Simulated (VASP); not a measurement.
# CrB4: the relaxed cell at several levels, part 2 of 3

Which functional gives the lattice of CrB4 as experiment finds it, and is a dearer one worth its cost? The start is a cell from a database of measured crystal structures.

VASP 6.6.1, plane waves and PAW; the level of theory is named at each step.

So far. Step 2 (Relaxation with PBEsol): It ends with a largest force of 0.010 eV/Å and a pressure of 0.03 GPa. The volume lies -2.7 % from that of the database's start, which holds the thermal and zero-point expansion of its experiment. The conventional cell has a = 2.829, b = 4.710 and c = 5.464 Å.

## (3) Relaxation with LDA

This step: LDA, spin-polarised from a ferromagnetic start (one magnetic atom a cell); plane waves and PAW (Cr_pv, B) (VASP 6.6.1).

LDA, the lowest rung, knows the local density alone.

Contents of INCAR:

```
SYSTEM = CrB4
PREC = Accurate
ENCUT = 520
EDIFF = 1E-06
NELM = 100
ISMEAR = -1
SIGMA = 0.05
LREAL = .FALSE.
ALGO = Normal
GGA = CA
NBANDS = 22
ISPIN = 2
MAGMOM = 3 0 0 0 0
LASPH = .TRUE.
LMAXMIX = 4
LORBIT = 11
LWAVE = .FALSE.
LCHARG = .FALSE.
KPAR = 2
IBRION = 2
NSW = 60
ISIF = 3
EDIFFG = -0.01
```

Contents of POSCAR:

```
CrB4
1.0
   -1.4358500000      2.3741000000      2.7428000000
    1.4358500000     -2.3741000000      2.7428000000
    1.4358500000      2.3741000000     -2.7428000000
Cr B
1 4
Direct
    0.0000000000      0.0000000000      0.0000000000
    0.1508000000      0.3441000000      0.8067000000
    0.8492000000      0.6559000000      0.1933000000
    0.4626000000      0.6559000000      0.8067000000
    0.5374000000      0.3441000000      0.1933000000
```

Contents of KPOINTS:

```
Automatic mesh
0
Gamma
9 9 9
0 0 0
```

PAW data sets: Cr_pv and B (PBE family, release 64).

The run is started by

```
$ mpirun -np 2 vasp_std
```

The log of the run:

```text
[banner, memory and clock lines left out]
running    2 mpi-ranks, on    1 nodes
 distrk:  each k-point on    1 cores,    2 groups
 distr:  one band on    1 cores,    1 groups

 POSCAR found type information on POSCAR CrB
 POSCAR found :  2 types and       5 ions
 [... a notice as in an earlier step ...]

 LDA part: xc-table for (Slater(with rela. corr.)+CA(PZ))
 , standard interpolation
 POSCAR, INCAR and KPOINTS ok, starting setup
 FFT: planning ... GRIDC
 FFT: planning ... GRID_SOFT
 FFT: planning ... GRID
 WAVECAR not read
 entering main loop
       N       E                     dE             d eps       ncg     rms          rms(c)
DAV:   1     0.161154820907E+03    0.16115E+03   -0.11876E+04 11000   0.109E+03
DAV:   2    -0.393918534300E+02   -0.20055E+03   -0.19204E+03 11620   0.317E+02
DAV:   3    -0.474145117042E+02   -0.80227E+01   -0.79072E+01 14038   0.654E+01
DAV:   4    -0.475099920132E+02   -0.95480E-01   -0.95286E-01 13198   0.671E+00
DAV:   5    -0.475116974306E+02   -0.17054E-02   -0.17048E-02 14720   0.785E-01    0.324E+01
DAV:   6    -0.535244263557E+02   -0.60127E+01   -0.13983E+02 12306   0.853E+01    0.332E+01
DAV:   7    -0.422128881511E+02    0.11312E+02   -0.87083E+01 12024   0.864E+01    0.864E+00
DAV:   8    -0.417631875441E+02    0.44970E+00   -0.32542E+00 13368   0.115E+01    0.368E+00
DAV:   9    -0.417188911453E+02    0.44296E-01   -0.15727E-01 13338   0.253E+00    0.186E+00
DAV:  10    -0.416927971833E+02    0.26094E-01   -0.41704E-02 12694   0.158E+00    0.658E-01
DAV:  11    -0.416930383315E+02   -0.24115E-03   -0.65206E-03 12730   0.541E-01    0.182E-01
DAV:  12    -0.416929174425E+02    0.12089E-03   -0.69356E-04 13158   0.192E-01    0.966E-02
DAV:  13    -0.416929231119E+02   -0.56694E-05   -0.53976E-05 12950   0.541E-02    0.296E-02
DAV:  14    -0.416929199892E+02    0.31228E-05   -0.41624E-06 12618   0.140E-02    0.112E-02
DAV:  15    -0.416929194723E+02    0.51689E-06   -0.11747E-06  7348   0.654E-03
   1 F= -.41692919E+02 E0= -.41690661E+02  d E =-.416929E+02  mag=     0.0000
 curvature:   0.00 expect dE= 0.000E+00 dE for cont linesearch  0.000E+00
 trial: gam= 0.00000 g(F)=  0.442E-01 g(S)=  0.253E+00 ort = 0.000E+00 (trialstep = 0.100E+01)
 search vector abs. value=  0.297E+00
 bond charge predicted
       N       E                     dE             d eps       ncg     rms          rms(c)
DAV:   1    -0.440913303643E+02   -0.23984E+01   -0.36638E+01 11060   0.653E+01    0.181E+01
DAV:   2    -0.457474750699E+02   -0.16561E+01   -0.53430E+01 12140   0.591E+01    0.184E+01
DAV:   3    -0.418288818151E+02    0.39186E+01   -0.25477E+01 12472   0.465E+01    0.339E+00
DAV:   4    -0.417274325454E+02    0.10145E+00   -0.65257E-01 12654   0.630E+00    0.120E+00
DAV:   5    -0.417128638850E+02    0.14569E-01   -0.22969E-02 12406   0.116E+00    0.405E-01
DAV:   6    -0.417120070471E+02    0.85684E-03   -0.20682E-03 12898   0.331E-01    0.123E-01
DAV:   7    -0.417119684657E+02    0.38581E-04   -0.12431E-04 12830   0.777E-02    0.187E-02
DAV:   8    -0.417119676372E+02    0.82843E-06   -0.21515E-05 12882   0.359E-02    0.108E-02
DAV:   9    -0.417119670847E+02    0.55255E-06   -0.16035E-06  7896   0.126E-02
   2 F= -.41711967E+02 E0= -.41709434E+02  d E =-.190476E-01  mag=    -0.0000
[...]
3 F= -.41776078E+02 E0= -.41773710E+02  d E =-.831588E-01  mag=     0.0000
[...]
4 F= -.41778284E+02 E0= -.41776022E+02  d E =-.220588E-02  mag=     0.0000
[...]
5 F= -.41779075E+02 E0= -.41776777E+02  d E =-.299689E-02  mag=    -0.0000
[...]
6 F= -.41779188E+02 E0= -.41776912E+02  d E =-.112987E-03  mag=    -0.0000
 trial-energy change:   -0.000113  1 .order   -0.000113   -0.000517    0.000291
 step:   0.5416(harm=  0.5416)  dis= 0.00104  next Energy=   -41.779240 (dE=-0.165E-03)
 bond charge predicted
       N       E                     dE             d eps       ncg     rms          rms(c)
DAV:   1    -0.417792697518E+02   -0.81503E-04   -0.30906E-03 11516   0.382E-01    0.630E-02
DAV:   2    -0.417793006563E+02   -0.30904E-04   -0.79180E-04 13552   0.229E-01    0.726E-02
DAV:   3    -0.417792417291E+02    0.58927E-04   -0.34818E-04 13216   0.144E-01    0.138E-02
DAV:   4    -0.417792394410E+02    0.22882E-05   -0.86069E-06 13076   0.206E-02    0.264E-03
DAV:   5    -0.417792394238E+02    0.17189E-07   -0.41272E-07  6688   0.435E-03
   7 F= -.41779239E+02 E0= -.41776956E+02  d E =-.164278E-03  mag=    -0.0000
 curvature:  -0.29 expect dE=-0.446E-05 dE for cont linesearch -0.940E-08
 trial: gam= 0.01744 g(F)=  0.612E-05 g(S)=  0.924E-05 ort = 0.460E-05 (trialstep = 0.786E+00)
 search vector abs. value=  0.157E-04
 reached required accuracy - stopping structural energy minimisation
```

The job ended after 3.6 min (2 MPI ranks of Intel Xeon 6975P-C (Granite Rapids), shared host; peak memory 0.53 GiB).

Parts of OUTCAR (step 3):

```text
The static configuration has the point symmetry D_2h.

 Found    125 irreducible k-points:

   NELECT =      24.0000    total number of electrons

 E-fermi :   8.7541

 spin component 1
 k-point     1 :       0.0000    0.0000    0.0000
  band No.  band energies     occupation
    ...
      8       3.6807      1.00000
      9       4.2976      1.00000
     10       6.0827      1.00000
     11       6.3410      1.00000
     12       8.0120      1.00000
     13      12.1979      0.00000
     14      12.9298      0.00000
     15      13.3458      0.00000
     16      13.3545      0.00000
     17      13.7287      0.00000
    ...

 k-point     2 :       0.1111   -0.0000    0.0000
  band No.  band energies     occupation
    ...
      8       3.8725      1.00000
      9       5.1281      1.00000
     10       6.0711      1.00000
     11       6.4210      1.00000
     12       7.9091      1.00000
     13      11.9247      0.00000
     14      12.4460      0.00000
     15      13.0592      0.00000
     16      13.1421      0.00000
     17      13.9618      0.00000
    ...

 k-point     3 :       0.2222   -0.0000    0.0000
  band No.  band energies     occupation
    ...
      8       4.2313      1.00000
      9       5.9494      1.00000
     10       6.0123      1.00000
     11       6.7824      1.00000
     12       7.5977      1.00000
     13      11.5907      0.00000
     14      11.6869      0.00000
     15      12.4240      0.00000
     16      12.8399      0.00000
     17      14.9632      0.00000
    ...

 k-point     4 :       0.3333   -0.0000    0.0000
  band No.  band energies     occupation
    ...
      8       4.6951      1.00000
      9       5.7947      1.00000
     10       6.2596      1.00000
     11       7.1275      1.00000
     12       7.4157      1.00000
     13      10.4880      0.00000
     14      11.8051      0.00000
     15      12.1967      0.00000
     16      12.6753      0.00000
     17      15.3138      0.00000
    ...

  Total        0.0303902     -0.0058195      0.0001925      0.0000000      0.0000000      0.0000000
  in kB        1.3634460     -0.2610886      0.0086384      0.0000000      0.0000000      0.0000000
  external PRESSURE =       0.3703319 kB  Pullay stress =       0.0000000 kB

  energy-cutoff  :      520.00
  volume of cell :       35.71
      direct lattice vectors                 reciprocal lattice vectors
    -1.404943794  2.340437170  2.715126510     0.000000000  0.213635301  0.184153482
     1.404943794 -2.340437170  2.715126510     0.355886123  0.000000000  0.184153482
     1.404943794  2.340437170 -2.715126510     0.355886123  0.213635301  0.000000000

 POSITION                                       TOTAL-FORCE (eV/Angst)
 -----------------------------------------------------------------------------------
      0.00000      0.00000     -0.00000         0.000000     -0.000000      0.000000
      1.40494      1.42358     -0.85565        -0.000000     -0.004827     -0.002898
     -0.00000      0.91686      3.57078         0.000000      0.004827      0.002898
      1.40494      1.42358      0.85565        -0.000000     -0.004827      0.002898
     -0.00000      0.91686      1.85947         0.000000      0.004827     -0.002898
 -----------------------------------------------------------------------------------
    total drift:                                0.000000     -0.000000      0.000000

  FREE ENERGIE OF THE ION-ELECTRON SYSTEM (eV)
  ---------------------------------------------------
  free  energy   TOTEN  =       -41.7792394238 eV

  energy  without entropy=      -41.7746717451  energy(sigma->0) =      -41.77695558

 total charge
# of ion       s       p       d       tot
------------------------------------------
    1        0.350   6.562   4.637  11.549
    2        0.689   1.303   0.000   1.991
    3        0.689   1.303   0.000   1.991
    4        0.689   1.303   0.000   1.991
    5        0.689   1.303   0.000   1.991
--------------------------------------------------
tot          3.105  11.773   4.637  19.515

[... 9 parts as in an earlier step ...]

[... 4 further parts left out ...]
```

The PAW data sets were made with PBE, though LDA sets exist; this is a small mismatch.

The steps of the relaxation:

| step | energy less that of the first step (eV) | largest force (eV/Å) | pressure (GPa) | volume (Å³) |
| --- | --- | --- | --- | --- |
| 1 | 0.0000 | 0.4785 | -12.52 | 37.40 |
| 2 | -0.0190 | 0.4124 | 13.96 | 34.32 |
| 3 | -0.0832 | 0.1312 | 0.52 | 35.71 |
| 4 | -0.0854 | 0.0631 | -0.43 | 35.74 |
| 5 | -0.0862 | 0.0500 | -0.15 | 35.73 |
| 6 | -0.0863 | 0.0289 | 0.18 | 35.70 |
| 7 | -0.0863 | 0.0056 | 0.04 | 35.71 |

| conventional cell, symmetrised | before | after | change |
| --- | --- | --- | --- |
| a (Å) | 2.872 | 2.810 | -2.2 % |
| b (Å) | 4.748 | 4.681 | -1.4 % |
| c (Å) | 5.486 | 5.430 | -1.0 % |
| volume (Å³/atom) | 7.48 | 7.14 | -4.5 % |

The atoms that moved most (Å, as changes of fractional coordinates times the final cell):

| atom | dx | dy | dz | length |
| --- | --- | --- | --- | --- |
| B5 | 0.000 | 0.012 | -0.009 | 0.015 |
| B3 | 0.000 | 0.012 | 0.009 | 0.015 |
| B2 | 0.000 | -0.012 | -0.009 | 0.015 |
| B4 | 0.000 | -0.012 | 0.009 | 0.015 |

Final coordinates:

```xyz
5
Lattice="-1.4049 2.3404 2.7151 1.4049 -2.3404 2.7151 1.4049 2.3404 -2.7151" Properties=species:S:1:pos:R:3 pbc="T T T"
Cr    0.0000    0.0000    0.0000
B     1.4049    1.4236   -0.8557
B     0.0000    0.9169    3.5708
B     1.4049    1.4236    0.8557
B     0.0000    0.9169    1.8595
```

This step gave:

| Quantity | Value |
| --- | --- |
| free energy (TOTEN) | -41.78 eV |
| energy at zero smearing | -41.78 eV |
| Fermi energy | 8.754 eV |
| pressure | 0.03703 GPa |
| SCF cycles over all ionic steps | 56 |

It ends at 7.142 Å³/atom, -4.5 % from the start, with 0.04 GPa left. The conventional cell has a = 2.810, b = 4.681 and c = 5.430 Å.

## (4) Relaxation with PBE

This step: PBE, spin-polarised from a ferromagnetic start (one magnetic atom a cell); plane waves and PAW (Cr_pv, B) (VASP 6.6.1).

PBE, the usual starting point, adds the gradient of the density.

Edit INCAR of step 3 so:

```diff
@@ -9,3 +9,3 @@
 ALGO = Normal
-GGA = CA
+GGA = PE
 NBANDS = 22
```

POSCAR is that of step 3.

KPOINTS is that of step 3.

The run is started by

```
$ mpirun -np 2 vasp_std
```

The log of the run:

```text
[banner, memory and clock lines left out]
running    2 mpi-ranks, on    1 nodes
[...]
LDA part: xc-table for (Slater+PW92), standard interpolation
 POSCAR, INCAR and KPOINTS ok, starting setup
[...]
entering main loop
       N       E                     dE             d eps       ncg     rms          rms(c)
DAV:   1     0.164824307859E+03    0.16482E+03   -0.11894E+04 11000   0.109E+03
DAV:   2    -0.355114515389E+02   -0.20034E+03   -0.19185E+03 11600   0.317E+02
DAV:   3    -0.434940670893E+02   -0.79826E+01   -0.78663E+01 14022   0.653E+01
DAV:   4    -0.435890456926E+02   -0.94979E-01   -0.94778E-01 13204   0.672E+00
[...]
DAV:  14    -0.378608075273E+02   -0.71935E-05   -0.99261E-06 12656   0.211E-02    0.970E-03
DAV:  15    -0.378608094781E+02   -0.19508E-05   -0.40212E-06 12230   0.141E-02    0.453E-03
DAV:  16    -0.378608097343E+02   -0.25615E-06   -0.47785E-07  7636   0.535E-03
   1 F= -.37860810E+02 E0= -.37858545E+02  d E =-.378608E+02  mag=     0.0000
[... from here on, the cycles between the ionic steps are left out ...]
   2 F= -.37870742E+02 E0= -.37868107E+02  d E =-.993246E-02  mag=    -0.0000
   3 F= -.37877110E+02 E0= -.37874645E+02  d E =-.163002E-01  mag=    -0.0000
   4 F= -.37877904E+02 E0= -.37875400E+02  d E =-.794293E-03  mag=     0.0000
   5 F= -.37877973E+02 E0= -.37875478E+02  d E =-.863101E-03  mag=     0.0000
   6 F= -.37878038E+02 E0= -.37875516E+02  d E =-.652624E-04  mag=     0.0000
   7 F= -.37878041E+02 E0= -.37875524E+02  d E =-.679869E-04  mag=    -0.0000
[...]
reached required accuracy - stopping structural energy minimisation
```

The job ended after 3.4 min (2 MPI ranks; peak memory 0.59 GiB).

Parts of OUTCAR (step 4):

```text
  Total        0.0270444     -0.0426874     -0.0431073      0.0000000      0.0000000      0.0000000
  in kB        1.1679207     -1.8434655     -1.8615975      0.0000000      0.0000000      0.0000000
  external PRESSURE =      -0.8457141 kB  Pullay stress =       0.0000000 kB

 POSITION                                       TOTAL-FORCE (eV/Angst)
 -----------------------------------------------------------------------------------
      0.00000      0.00000      0.00000         0.000000      0.000000     -0.000000
      1.42499      1.44514     -0.86519        -0.000000     -0.002202     -0.004271
      0.00000      0.92818      3.60770         0.000000      0.002202      0.004271
      1.42499      1.44514      0.86519         0.000000     -0.002202      0.004271
     -0.00000      0.92818      1.87731        -0.000000      0.002202     -0.004271
 -----------------------------------------------------------------------------------
    total drift:                                0.000000      0.000000     -0.000000

  FREE ENERGIE OF THE ION-ELECTRON SYSTEM (eV)
  ---------------------------------------------------
  free  energy   TOTEN  =       -37.8780410622 eV

  energy  without entropy=      -37.8730071436  energy(sigma->0) =      -37.87552410

[... 3 parts as in an earlier step ...]

[... 2 further parts left out ...]
[key lines of the parts left out:]
E-fermi :   8.5667
```

The steps of the relaxation:

| step | energy less that of the first step (eV) | largest force (eV/Å) | pressure (GPa) | volume (Å³) |
| --- | --- | --- | --- | --- |
| 1 | 0.0000 | 0.4332 | -2.04 | 37.40 |
| 2 | -0.0099 | 0.3013 | 1.42 | 36.88 |
| 3 | -0.0163 | 0.0989 | -0.03 | 37.08 |
| 4 | -0.0171 | 0.0209 | 0.29 | 37.05 |
| 5 | -0.0172 | 0.0133 | 0.23 | 37.06 |
| 6 | -0.0172 | 0.0044 | -0.20 | 37.11 |
| 7 | -0.0172 | 0.0048 | -0.08 | 37.10 |

| conventional cell, symmetrised | before | after | change |
| --- | --- | --- | --- |
| a (Å) | 2.872 | 2.850 | -0.8 % |
| b (Å) | 4.748 | 4.747 | -0.0 % |
| c (Å) | 5.486 | 5.485 | -0.0 % |
| volume (Å³/atom) | 7.48 | 7.42 | -0.8 % |

The atoms that moved most (Å, as changes of fractional coordinates times the final cell):

| atom | dx | dy | dz | length |
| --- | --- | --- | --- | --- |
| B5 | 0.000 | 0.011 | -0.010 | 0.015 |
| B4 | 0.000 | -0.011 | 0.010 | 0.015 |
| B3 | 0.000 | 0.011 | 0.010 | 0.015 |
| B2 | 0.000 | -0.011 | -0.010 | 0.015 |

Final coordinates:

```xyz
5
Lattice="-1.4250 2.3733 2.7425 1.4250 -2.3733 2.7425 1.4250 2.3733 -2.7425" Properties=species:S:1:pos:R:3 pbc="T T T"
Cr    0.0000    0.0000    0.0000
B     1.4250    1.4451   -0.8652
B     0.0000    0.9282    3.6077
B     1.4250    1.4451    0.8652
B     0.0000    0.9282    1.8773
```

It ends at 7.420 Å³/atom, -0.8 % from the start, with -0.08 GPa left. The conventional cell has a = 2.850, b = 4.747 and c = 5.485 Å.

(Continued in part 3 of 3.)

[Lines on the potential files, build, host, timing and source positions are cut from VASP's logs without a mark.]

[Logs are printed without paths, hosts, clocks, repeated set-up lines and the standing remarks that a program may print on its own settings, such as how far it seeks lower states.]

[Hosts, paths, dates, database ids (printed as entryN), source tags and the programs' standing remarks are cut or masked in the printed files.]

[A measured line is paired with the nearest computed mode of its activity, which favours agreement.]

[In band tables of VASP the shares of atoms and orbitals are scaled to a sum of 1 inside the atoms' spheres.]
